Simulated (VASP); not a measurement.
# Which native defect does AlFe form most easily?, part 3 of 3

Which native defect is cheapest in AlFe, and how does that change with the growth condition? The start is a cell from a database of measured crystal structures.

VASP 6.6.1, plane waves and PAW; the level of theory is named at each step.

Still holding for the runs below: The magnetic state follows from one typed start and may not be the lowest.

So far, formation energy of the neutral defect (eV): step 8 (this defect's formation energies, 53 atoms, defect vacancy …) 0.969; step 10 (Al26Fe27, element Al, defect Al vacancy) 2.93.

### Step 11. Relaxing the defect, 54 atoms, defect Fe on the Al site

This step: PBEsol, spin-polarised from a ferromagnetic start; plane waves and PAW (Fe, Al) (VASP 6.6.1).

System of this step: Al13Fe14. The cell holds 54 atoms: 28 Fe and 26 Al. Cell: a = 8.534 Å, b = 8.534 Å, c = 8.534 Å, α = 90.0°, β = 90.0°, γ = 90.0°. It derives from AlFe. Nearest the centre at fractional (0.000, 0.000, 0.000): Fe28 at 0.00 Å, Fe1 at 2.46 Å, Fe25 at 2.46 Å, Fe21 at 2.46 Å, Fe19 at 2.46 Å, Fe9 at 2.46 Å, Fe27 at 2.46 Å, Fe3 at 2.46 Å.

File INCAR:

```
SYSTEM = Al13Fe14
PREC = Normal
ENCUT = 300
EDIFF = 1E-05
NELM = 120
ISMEAR = 1
SIGMA = 0.2
LREAL = Auto
ALGO = Fast
GGA = PS
NBANDS = 241
ISPIN = 2
MAGMOM = 3 3 3 3 3 3 3 3 3 3 3 3 3 3 3 3 3 3 3 3 3 3 3 3 3 3 3 3 0 0 0 0 0 0 0 0 0 0 0 0 0 0 0 0 0 0 0 0 0 0 0 0 0 0
LASPH = .TRUE.
LMAXMIX = 4
LORBIT = 11
LWAVE = .FALSE.
LCHARG = .TRUE.
KPAR = 4
NCORE = 2
IBRION = 2
NSW = 50
ISIF = 2
EDIFFG = -0.03
POTIM = 0.4
MAXMIX = 40
ISYM = 2
```

File POSCAR:

```
Al13Fe14
1.0
    8.5337404122      0.0000000000      0.0000000000
    0.0000000000      8.5337404122      0.0000000000
    0.0000000000      0.0000000000      8.5337404122
Fe Al
28 26
Direct
    0.1666666700      0.1666666700      0.1666666700
    0.1666666700      0.1666666700      0.5000000000
    0.1666666700      0.1666666700      0.8333333300
    0.1666666700      0.5000000000      0.1666666700
    0.1666666700      0.5000000000      0.5000000000
    0.1666666700      0.5000000000      0.8333333300
    0.1666666700      0.8333333300      0.1666666700
    0.1666666700      0.8333333300      0.5000000000
    0.1666666700      0.8333333300      0.8333333300
    0.5000000000      0.1666666700      0.1666666700
    0.5000000000      0.1666666700      0.5000000000
    0.5000000000      0.1666666700      0.8333333300
    0.5000000000      0.5000000000      0.1666666700
    0.5000000000      0.5000000000      0.5000000000
    0.5000000000      0.5000000000      0.8333333300
    0.5000000000      0.8333333300      0.1666666700
    0.5000000000      0.8333333300      0.5000000000
    0.5000000000      0.8333333300      0.8333333300
    0.8333333300      0.1666666700      0.1666666700
    0.8333333300      0.1666666700      0.5000000000
    0.8333333300      0.1666666700      0.8333333300
    0.8333333300      0.5000000000      0.1666666700
    0.8333333300      0.5000000000      0.5000000000
    0.8333333300      0.5000000000      0.8333333300
    0.8333333300      0.8333333300      0.1666666700
    0.8333333300      0.8333333300      0.5000000000
    0.8333333300      0.8333333300      0.8333333300
    0.0000000000      0.0000000000      0.0000000000
    0.0000000000      0.0000000000      0.3333333300
    0.0000000000      0.0000000000      0.6666666700
    0.0000000000      0.3333333300      0.0000000000
    0.0000000000      0.3333333300      0.3333333300
    0.0000000000      0.3333333300      0.6666666700
    0.0000000000      0.6666666700      0.0000000000
    0.0000000000      0.6666666700      0.3333333300
    0.0000000000      0.6666666700      0.6666666700
    0.3333333300      0.0000000000      0.0000000000
    0.3333333300      0.0000000000      0.3333333300
    0.3333333300      0.0000000000      0.6666666700
    0.3333333300      0.3333333300      0.0000000000
    0.3333333300      0.3333333300      0.3333333300
    0.3333333300      0.3333333300      0.6666666700
    0.3333333300      0.6666666700      0.0000000000
    0.3333333300      0.6666666700      0.3333333300
    0.3333333300      0.6666666700      0.6666666700
    0.6666666700      0.0000000000      0.0000000000
    0.6666666700      0.0000000000      0.3333333300
    0.6666666700      0.0000000000      0.6666666700
    0.6666666700      0.3333333300      0.0000000000
    0.6666666700      0.3333333300      0.3333333300
    0.6666666700      0.3333333300      0.6666666700
    0.6666666700      0.6666666700      0.0000000000
    0.6666666700      0.6666666700      0.3333333300
    0.6666666700      0.6666666700      0.6666666700
```

File KPOINTS:

```
Automatic mesh
0
Monkhorst-Pack
3 3 3
0 0 0
```

PAW data sets: Fe and Al (PBE family, release 64).

The run is started by

```sh
> mpirun -np 8 vasp_std
```

Run time: 3 min. Hardware: 8 MPI ranks of Intel Xeon 6975P-C (Granite Rapids), shared host; peak memory 3 GiB; 20 min of CPU time.

Relaxation path:

| step | energy less that of the first step (eV) | largest force (eV/Å) |
| --- | --- | --- |
| 1 | 0.0000 | 0.5096 |
| 2 | -0.0669 | 0.2665 |
| 3 | -0.0863 | 0.1439 |
| 4 | -0.0974 | 0.0875 |
| 5 | -0.1034 | 0.0371 |
| 6 | -0.1040 | 0.0521 |
| 7 | -0.1057 | 0.0214 |

The atoms that moved most (Å):

```
atom      dx      dy      dz  length
 Fe1  -0.030  -0.030  -0.030   0.052
Fe25   0.030   0.030  -0.030   0.052
Fe21   0.030  -0.030   0.030   0.052
Fe19   0.030  -0.030  -0.030   0.052
 Fe9  -0.030   0.030   0.030   0.052
 Fe7  -0.030   0.030  -0.030   0.052
Fe27   0.030   0.030   0.030   0.052
 Fe3  -0.030  -0.030   0.030   0.052
```

Spin moment in the PAW sphere by element, in μB:

```
element  atoms   mean  spread (r.m.s.)  least  largest
     Fe     28   0.65             0.26   0.51     1.97
     Al     26  -0.02             0.00  -0.02    -0.02
```

The atoms nearest the centre:

| atom | distance (Å) | spin moment in the PAW sphere (μB) |
| --- | --- | --- |
| Fe28 | 0.00 | 1.97 |
| Fe1 | 2.41 | 0.57 |
| Fe3 | 2.41 | 0.57 |
| Fe19 | 2.41 | 0.57 |
| Fe7 | 2.41 | 0.57 |
| Fe25 | 2.41 | 0.57 |
| Fe21 | 2.41 | 0.57 |
| Fe9 | 2.41 | 0.57 |
| Fe27 | 2.41 | 0.57 |
| Al29 | 2.85 | -0.02 |
| Al31 | 2.85 | -0.02 |
| Al37 | 2.85 | -0.02 |
| Al34 | 2.85 | -0.02 |
| Al46 | 2.85 | -0.02 |

The run ended after 7 ionic steps, 0.106 eV below its first step, once the forces on the free atoms met EDIFFG = -0.03.

The 8 first neighbours (Fe) lie 2.46 Å from the site in the perfect crystal and 2.41 Å on average after the relaxation (-2.1 %).

### Step 12. This defect's formation energies, 54 atoms, defect substitution, element Al

This step: point defect, PBEsol; plane waves and PAW (VASP 6.6.1).

No new run; the numbers come from the runs before.

E_f is E(defect cell) less E(perfect cell), corrected for the atoms exchanged with their references.

References, in eV an atom: Al -4.096 (crystal Fm-3m) and Fe -8.927 (crystal Im-3m). They were run at the supercell's cutoff and functional, without U, and count each element from its own phase.

### Step 13. The defect cell, 54 atoms, defect Al on the Fe site

This step: PBEsol, spin-polarised from a ferromagnetic start; plane waves and PAW (Al, Fe) (VASP 6.6.1).

System of this step: Al14Fe13. The cell holds 54 atoms: 28 Al and 26 Fe. Its edges and angles: a = 8.534 Å, b = 8.534 Å, c = 8.534 Å, α = 90.0°, β = 90.0°, γ = 90.0°. It derives from AlFe. Nearest the centre at fractional (0.167, 0.167, 0.167): Al1 at 0.00 Å, Al15 at 2.46 Å, Al6 at 2.46 Å, Al12 at 2.46 Å, Al14 at 2.46 Å, Al3 at 2.46 Å, Al5 at 2.46 Å, Al11 at 2.46 Å.

File INCAR:

```
SYSTEM = Al14Fe13
PREC = Normal
ENCUT = 300
EDIFF = 1E-05
NELM = 120
ISMEAR = 1
SIGMA = 0.2
LREAL = Auto
ALGO = Fast
GGA = PS
NBANDS = 229
ISPIN = 2
MAGMOM = 0 0 0 0 0 0 0 0 0 0 0 0 0 0 0 0 0 0 0 0 0 0 0 0 0 0 0 0 3 3 3 3 3 3 3 3 3 3 3 3 3 3 3 3 3 3 3 3 3 3 3 3 3 3
LASPH = .TRUE.
LMAXMIX = 4
LORBIT = 11
LWAVE = .FALSE.
LCHARG = .TRUE.
KPAR = 4
NCORE = 2
IBRION = 2
NSW = 50
ISIF = 2
EDIFFG = -0.03
POTIM = 0.4
MAXMIX = 40
ISYM = 2
```

File POSCAR:

```
Al14Fe13
1.0
    8.5337404122      0.0000000000      0.0000000000
    0.0000000000      8.5337404122      0.0000000000
    0.0000000000      0.0000000000      8.5337404122
Al Fe
28 26
Direct
    0.1666666700      0.1666666700      0.1666666700
    0.0000000000      0.0000000000      0.0000000000
    0.0000000000      0.0000000000      0.3333333300
    0.0000000000      0.0000000000      0.6666666700
    0.0000000000      0.3333333300      0.0000000000
    0.0000000000      0.3333333300      0.3333333300
    0.0000000000      0.3333333300      0.6666666700
    0.0000000000      0.6666666700      0.0000000000
    0.0000000000      0.6666666700      0.3333333300
    0.0000000000      0.6666666700      0.6666666700
    0.3333333300      0.0000000000      0.0000000000
    0.3333333300      0.0000000000      0.3333333300
    0.3333333300      0.0000000000      0.6666666700
    0.3333333300      0.3333333300      0.0000000000
    0.3333333300      0.3333333300      0.3333333300
    0.3333333300      0.3333333300      0.6666666700
    0.3333333300      0.6666666700      0.0000000000
    0.3333333300      0.6666666700      0.3333333300
    0.3333333300      0.6666666700      0.6666666700
    0.6666666700      0.0000000000      0.0000000000
    0.6666666700      0.0000000000      0.3333333300
    0.6666666700      0.0000000000      0.6666666700
    0.6666666700      0.3333333300      0.0000000000
    0.6666666700      0.3333333300      0.3333333300
    0.6666666700      0.3333333300      0.6666666700
    0.6666666700      0.6666666700      0.0000000000
    0.6666666700      0.6666666700      0.3333333300
    0.6666666700      0.6666666700      0.6666666700
    0.1666666700      0.1666666700      0.5000000000
    0.1666666700      0.1666666700      0.8333333300
    0.1666666700      0.5000000000      0.1666666700
    0.1666666700      0.5000000000      0.5000000000
    0.1666666700      0.5000000000      0.8333333300
    0.1666666700      0.8333333300      0.1666666700
    0.1666666700      0.8333333300      0.5000000000
    0.1666666700      0.8333333300      0.8333333300
    0.5000000000      0.1666666700      0.1666666700
    0.5000000000      0.1666666700      0.5000000000
    0.5000000000      0.1666666700      0.8333333300
    0.5000000000      0.5000000000      0.1666666700
    0.5000000000      0.5000000000      0.5000000000
    0.5000000000      0.5000000000      0.8333333300
    0.5000000000      0.8333333300      0.1666666700
    0.5000000000      0.8333333300      0.5000000000
    0.5000000000      0.8333333300      0.8333333300
    0.8333333300      0.1666666700      0.1666666700
    0.8333333300      0.1666666700      0.5000000000
    0.8333333300      0.1666666700      0.8333333300
    0.8333333300      0.5000000000      0.1666666700
    0.8333333300      0.5000000000      0.5000000000
    0.8333333300      0.5000000000      0.8333333300
    0.8333333300      0.8333333300      0.1666666700
    0.8333333300      0.8333333300      0.5000000000
    0.8333333300      0.8333333300      0.8333333300
```

KPOINTS is that of step 11.

Potentials, in the order of the species: Al and Fe (PBE family, release 64).

The run is started by

```sh
> mpirun -np 8 vasp_std
```

Wall time 3.7 min (8 MPI ranks); peak memory 2.9 GiB.

The steps of the relaxation:

| step | energy less that of the first step (eV) | largest force (eV/Å) |
| --- | --- | --- |
| 1 | 0.0000 | 1.3391 |
| 2 | -0.4372 | 0.6532 |
| 3 | -0.5910 | 0.5401 |
| 4 | -0.6051 | 0.4507 |
| 5 | -0.6809 | 0.2115 |
| 6 | -0.7105 | 0.1168 |
| 7 | -0.7108 | 0.1233 |
| 8 | -0.7161 | 0.0207 |

The atoms that moved most (Å):

| atom | dx | dy | dz | length |
| --- | --- | --- | --- | --- |
| Al12 | 0.073 | -0.073 | 0.073 | 0.126 |
| Al15 | 0.073 | 0.073 | 0.073 | 0.126 |
| Al14 | 0.073 | 0.073 | -0.073 | 0.126 |
| Al6 | -0.073 | 0.073 | 0.073 | 0.126 |
| Al11 | 0.073 | -0.073 | -0.073 | 0.126 |
| Al3 | -0.073 | -0.073 | 0.073 | 0.126 |
| Al2 | -0.073 | -0.073 | -0.073 | 0.126 |
| Al5 | -0.073 | 0.073 | -0.073 | 0.126 |

The run ended after 8 ionic steps, 0.716 eV below its first step, once the forces on the free atoms met EDIFFG = -0.03.

The 8 first neighbours (Al) lie 2.46 Å from the site in the perfect crystal and 2.59 Å on average after the relaxation (+5.1 %).

### Step 14. This defect's formation energies, 54 atoms, defect substitution, element Fe

This step: point defect, PBEsol; plane waves and PAW (VASP 6.6.1).

No new run; the numbers come from the runs before.

E_f is E(defect cell) less E(perfect cell), corrected for the atoms exchanged with their references.

References, in eV an atom: Al -4.096 (crystal Fm-3m) and Fe -8.927 (crystal Im-3m). They were run at the supercell's cutoff and functional, without U, and count each element from its own phase.

### Step 15. Relaxing the defect, 55 atoms, defect interstitial Fe

This step: PBEsol, spin-polarised from a ferromagnetic start; plane waves and PAW (Fe, Al) (VASP 6.6.1).

System of this step: Al27Fe28. The cell holds 55 atoms: 28 Fe and 27 Al. Cell: a = 8.534 Å, b = 8.534 Å, c = 8.534 Å, α = 90.0°, β = 90.0°, γ = 90.0°. It derives from AlFe. Nearest the centre at fractional (0.000, 0.083, 0.167): Fe28 at 0.00 Å, Al30 at 1.59 Å, Al29 at 1.59 Å, Fe1 at 1.59 Å, Fe19 at 1.59 Å, Fe7 at 2.56 Å, Fe25 at 2.56 Å, Al33 at 2.56 Å.

File INCAR:

```
SYSTEM = Al27Fe28
PREC = Normal
ENCUT = 300
EDIFF = 1E-05
NELM = 120
ISMEAR = 1
SIGMA = 0.2
LREAL = Auto
ALGO = Fast
GGA = PS
NBANDS = 241
ISPIN = 2
MAGMOM = 3 3 3 3 3 3 3 3 3 3 3 3 3 3 3 3 3 3 3 3 3 3 3 3 3 3 3 3 0.6 0.6 0 0 0 0 0 0 0 0 0 0 0 0 0 0 0 0 0 0 0 0 0 0 0 0 0
LASPH = .TRUE.
LMAXMIX = 4
LORBIT = 11
LWAVE = .FALSE.
LCHARG = .TRUE.
KPAR = 4
NCORE = 2
IBRION = 2
NSW = 50
ISIF = 2
EDIFFG = -0.03
POTIM = 0.4
MAXMIX = 40
ISYM = 2
```

File POSCAR:

```
Al27Fe28
1.0
    8.5337404122      0.0000000000      0.0000000000
    0.0000000000      8.5337404122      0.0000000000
    0.0000000000      0.0000000000      8.5337404122
Fe Al
28 27
Direct
    0.1666666700      0.1666666700      0.1666666700
    0.1666666700      0.1666666700      0.5000000000
    0.1666666700      0.1666666700      0.8333333300
    0.1666666700      0.5000000000      0.1666666700
    0.1666666700      0.5000000000      0.5000000000
    0.1666666700      0.5000000000      0.8333333300
    0.1666666700      0.8333333300      0.1666666700
    0.1666666700      0.8333333300      0.5000000000
    0.1666666700      0.8333333300      0.8333333300
    0.5000000000      0.1666666700      0.1666666700
    0.5000000000      0.1666666700      0.5000000000
    0.5000000000      0.1666666700      0.8333333300
    0.5000000000      0.5000000000      0.1666666700
    0.5000000000      0.5000000000      0.5000000000
    0.5000000000      0.5000000000      0.8333333300
    0.5000000000      0.8333333300      0.1666666700
    0.5000000000      0.8333333300      0.5000000000
    0.5000000000      0.8333333300      0.8333333300
    0.8333333300      0.1666666700      0.1666666700
    0.8333333300      0.1666666700      0.5000000000
    0.8333333300      0.1666666700      0.8333333300
    0.8333333300      0.5000000000      0.1666666700
    0.8333333300      0.5000000000      0.5000000000
    0.8333333300      0.5000000000      0.8333333300
    0.8333333300      0.8333333300      0.1666666700
    0.8333333300      0.8333333300      0.5000000000
    0.8333333300      0.8333333300      0.8333333300
    0.0000000000      0.0833333300      0.1666666700
    0.0000000000      0.0000000000      0.0000000000
    0.0000000000      0.0000000000      0.3333333300
    0.0000000000      0.0000000000      0.6666666700
    0.0000000000      0.3333333300      0.0000000000
    0.0000000000      0.3333333300      0.3333333300
    0.0000000000      0.3333333300      0.6666666700
    0.0000000000      0.6666666700      0.0000000000
    0.0000000000      0.6666666700      0.3333333300
    0.0000000000      0.6666666700      0.6666666700
    0.3333333300      0.0000000000      0.0000000000
    0.3333333300      0.0000000000      0.3333333300
    0.3333333300      0.0000000000      0.6666666700
    0.3333333300      0.3333333300      0.0000000000
    0.3333333300      0.3333333300      0.3333333300
    0.3333333300      0.3333333300      0.6666666700
    0.3333333300      0.6666666700      0.0000000000
    0.3333333300      0.6666666700      0.3333333300
    0.3333333300      0.6666666700      0.6666666700
    0.6666666700      0.0000000000      0.0000000000
    0.6666666700      0.0000000000      0.3333333300
    0.6666666700      0.0000000000      0.6666666700
    0.6666666700      0.3333333300      0.0000000000
    0.6666666700      0.3333333300      0.3333333300
    0.6666666700      0.3333333300      0.6666666700
    0.6666666700      0.6666666700      0.0000000000
    0.6666666700      0.6666666700      0.3333333300
    0.6666666700      0.6666666700      0.6666666700
```

KPOINTS is that of step 13.

PAW data sets: Fe and Al (PBE family, release 64).

The run is started by

```sh
> mpirun -np 8 vasp_std
```

Run time: 34 min. Hardware: 8 MPI ranks; peak memory 4 GiB; 3.8 h of CPU time.

The run keeps the 4 symmetry operations of its start, so it cannot find a distortion of lower symmetry.

The run ended after 25 ionic steps, 14.350 eV below its first step, once the forces on the free atoms met EDIFFG = -0.03.

After the relaxation Fe has moved 0.26 Å from its start, and its nearest atoms are 2 Fe and 2 Al at 1.95 to 2.16 Å.

### Step 16. Energies of this defect, 55 atoms, defect interstitial

This step: point defect, PBEsol; plane waves and PAW (VASP 6.6.1).

Derived from the runs above.

The formation energy is the energy of the relaxed defect cell less that of the perfect cell, with each removed atom booked to its reference and each added atom taken from it.

References, in eV an atom: Al -4.096 (crystal Fm-3m) and Fe -8.927 (crystal Im-3m). They were run at the supercell's cutoff and functional, without U, and count each element from its own phase.

### Step 17. All defects in both limits

This step: native point defects, PBEsol; plane waves and PAW (VASP 6.6.1).

Derived from the runs above.

Neutral cells; the limits come from the host's formation enthalpy alone. Formation energies:

```csv
defect,charge,"formation energy, Fe-rich (eV)","formation energy, Al-rich (eV)",moment (μB)
Fe vacancy,0,0.969,0.256,16.73
Al vacancy,0,2.214,2.927,20.53
Fe on the Al site,0,-0.13,1.296,17.46
Al on the Fe site,0,1.315,-0.111,13.68
interstitial Fe,0,4.612,5.325,14.28
```

### Step 18. What came out

```
host formation enthalpy : -0.357 eV/atom
```

**Reading.** In the Fe-rich limit the cheapest defect is the Fe on the Al site, at -0.13 eV. A negative value means that the stoichiometric crystal is not stable at this limit, which then lies outside its range. In the Al-rich limit the cheapest defect is the Al on the Fe site, at -0.11 eV. A negative value means that the stoichiometric crystal is not stable at this limit, which then lies outside its range. The supercell of 54 atoms is small. Potential shifts are not applied, only the charges listed were run, and a negative energy can also mean that the host's structure gives way. Each defect was run on one site, no other kinds were tried, and all belong to one structure, the phase of space group Pm-3m. The limits are set by the pure elements; where other compounds of the two lie between, the true range is narrower and the order of defects can differ.

[Lines on the potential files, build, host, timing and source positions are cut from VASP's logs without a mark.]

[Logs are printed without paths, hosts, clocks, repeated set-up lines and the standing remarks that a program may print on its own settings, such as how far it seeks lower states.]

[Hosts, paths, dates, database ids (printed as entryN), source tags and the programs' standing remarks are cut or masked in the printed files.]

[Runs that stopped without an error message from VASP are left out.]

[In band tables of VASP the shares of atoms and orbitals are scaled to a sum of 1 inside the atoms' spheres.]
